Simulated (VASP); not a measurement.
# CsLi15S8 (a cell with a defect): electric field gradients with PBE

The system is CsLi15S8 (a cell with a defect).

```
Cs Li S
1.0
     0.00000    5.67034    5.67034
     5.67034    0.00000    5.67034
     5.67034    5.67034    0.00000
Cs Li S
1 15 8
Cartesian
  4.2528 4.2528 4.2528
  7.0879 7.0879 4.2528
  7.0879 4.2528 7.0879
  9.9231 7.0879 7.0879
  4.2528 7.0879 7.0879
  7.0879 9.9231 7.0879
  7.0879 7.0879 9.9231
  9.9231 9.9231 9.9231
  1.4176 1.4176 1.4176
  4.2528 4.2528 1.4176
  4.2528 1.4176 4.2528
  7.0879 4.2528 4.2528
  1.4176 4.2528 4.2528
  4.2528 7.0879 4.2528
  4.2528 4.2528 7.0879
  7.0879 7.0879 7.0879
  0.0000 0.0000 0.0000
  2.8352 2.8352 0.0000
  2.8352 0.0000 2.8352
  5.6703 2.8352 2.8352
  0.0000 2.8352 2.8352
  2.8352 5.6703 2.8352
  2.8352 2.8352 5.6703
  5.6703 5.6703 5.6703
```

```json
{
 "Program": "VASP 6.6.1",
 "Task": "electric field gradients",
 "Functional": "PBE",
 "Potentials or basis": "VASP PAW PBE potentials, release 64 (Cs_sv, Li_sv, S)",
 "Cutoff": "520 eV",
 "k mesh": "3 × 3 × 3",
 "Occupations": "fermi-dirac, width 0.01 eV",
 "Spin": "no spin polarisation",
 "Dipole correction": "no",
 "Further INCAR settings": "LREAL = Auto; ALGO = Fast; EDIFF = 1e-08; NBANDS = 69"
}
```

```json
{
  "Largest force": "6.162 eV/Å",
  "Band gap on the k mesh": "2.36 eV, indirect (least direct gap 2.96 eV)"
}
```

Forces in eV/Å, atoms in the order of the input:
```
Cs   0.000  0.000  0.000
Li   0.000  0.000  0.191
Li   0.000  0.191  0.000
Li  -0.191  0.000  0.000
Li   0.191  0.000  0.000
Li   0.000 -0.191  0.000
Li   0.000  0.000 -0.191
Li   0.000  0.000  0.000
Li   0.000  0.000  0.000
Li   0.000  0.000 -0.395
Li   0.000 -0.395  0.000
Li   0.395  0.000  0.000
Li  -0.395  0.000  0.000
Li   0.000  0.395  0.000
Li   0.000  0.000  0.395
Li   0.000  0.000  0.000
S    0.020  0.020  0.020
S   -0.020 -0.020  0.020
S   -0.020  0.020 -0.020
S    3.558 -3.558 -3.558
S    0.020 -0.020 -0.020
S   -3.558  3.558 -3.558
S   -3.558 -3.558  3.558
S    3.558  3.558  3.558
```

Levels at points of the mesh, in eV from the valence-band top:
```
           k point  band 48  band 49  band 50  band 51  band 52  band 53  band 54  band 55
(0.00, 0.00, 0.00)    -1.53    -0.66    -0.66    -0.66     2.36     2.36     2.36     3.00
```

Electric field gradients, principal values (V/Å²):
| atom | Vxx | Vyy | Vzz |
| --- | --- | --- | --- |
| 1 Cs | 0.001 | 0.001 | -0.002 |
| 2 Li | 0.107 | 0.218 | -0.325 |
| 3 Li | 0.107 | 0.218 | -0.325 |
| 4 Li | 0.118 | 0.207 | -0.325 |
| 5 Li | 0.107 | 0.218 | -0.325 |
| 6 Li | 0.118 | 0.207 | -0.325 |
| 7 Li | 0.118 | 0.207 | -0.325 |
| 8 Li | -0.006 | -0.006 | 0.011 |
| 9 Li | -0.006 | -0.006 | 0.011 |
| 10 Li | -0.220 | -0.323 | 0.543 |
| 11 Li | -0.220 | -0.323 | 0.543 |
| 12 Li | -0.231 | -0.312 | 0.543 |
| 13 Li | -0.220 | -0.323 | 0.543 |
| 14 Li | -0.231 | -0.312 | 0.543 |
| 15 Li | -0.231 | -0.312 | 0.543 |
| 16 Li | -0.005 | -0.005 | 0.011 |
| 17 S | 0.312 | 0.312 | -0.624 |
| 18 S | 0.311 | 0.312 | -0.623 |
| 19 S | 0.311 | 0.312 | -0.623 |
| 20 S | 27.072 | 27.074 | -54.146 |
| 21 S | 0.311 | 0.312 | -0.623 |
| 22 S | 27.072 | 27.074 | -54.146 |
| 23 S | 27.072 | 27.074 | -54.146 |
| 24 S | 27.074 | 27.074 | -54.147 |

Wall time 5.8 min on 1 thread of Intel(R) Xeon(R) Platinum 8488C (Sapphire Rapids), on a shared host, peak memory 0.51 GiB.

Caveat: spin-orbit coupling is left out, which moves the levels of the heavy elements.
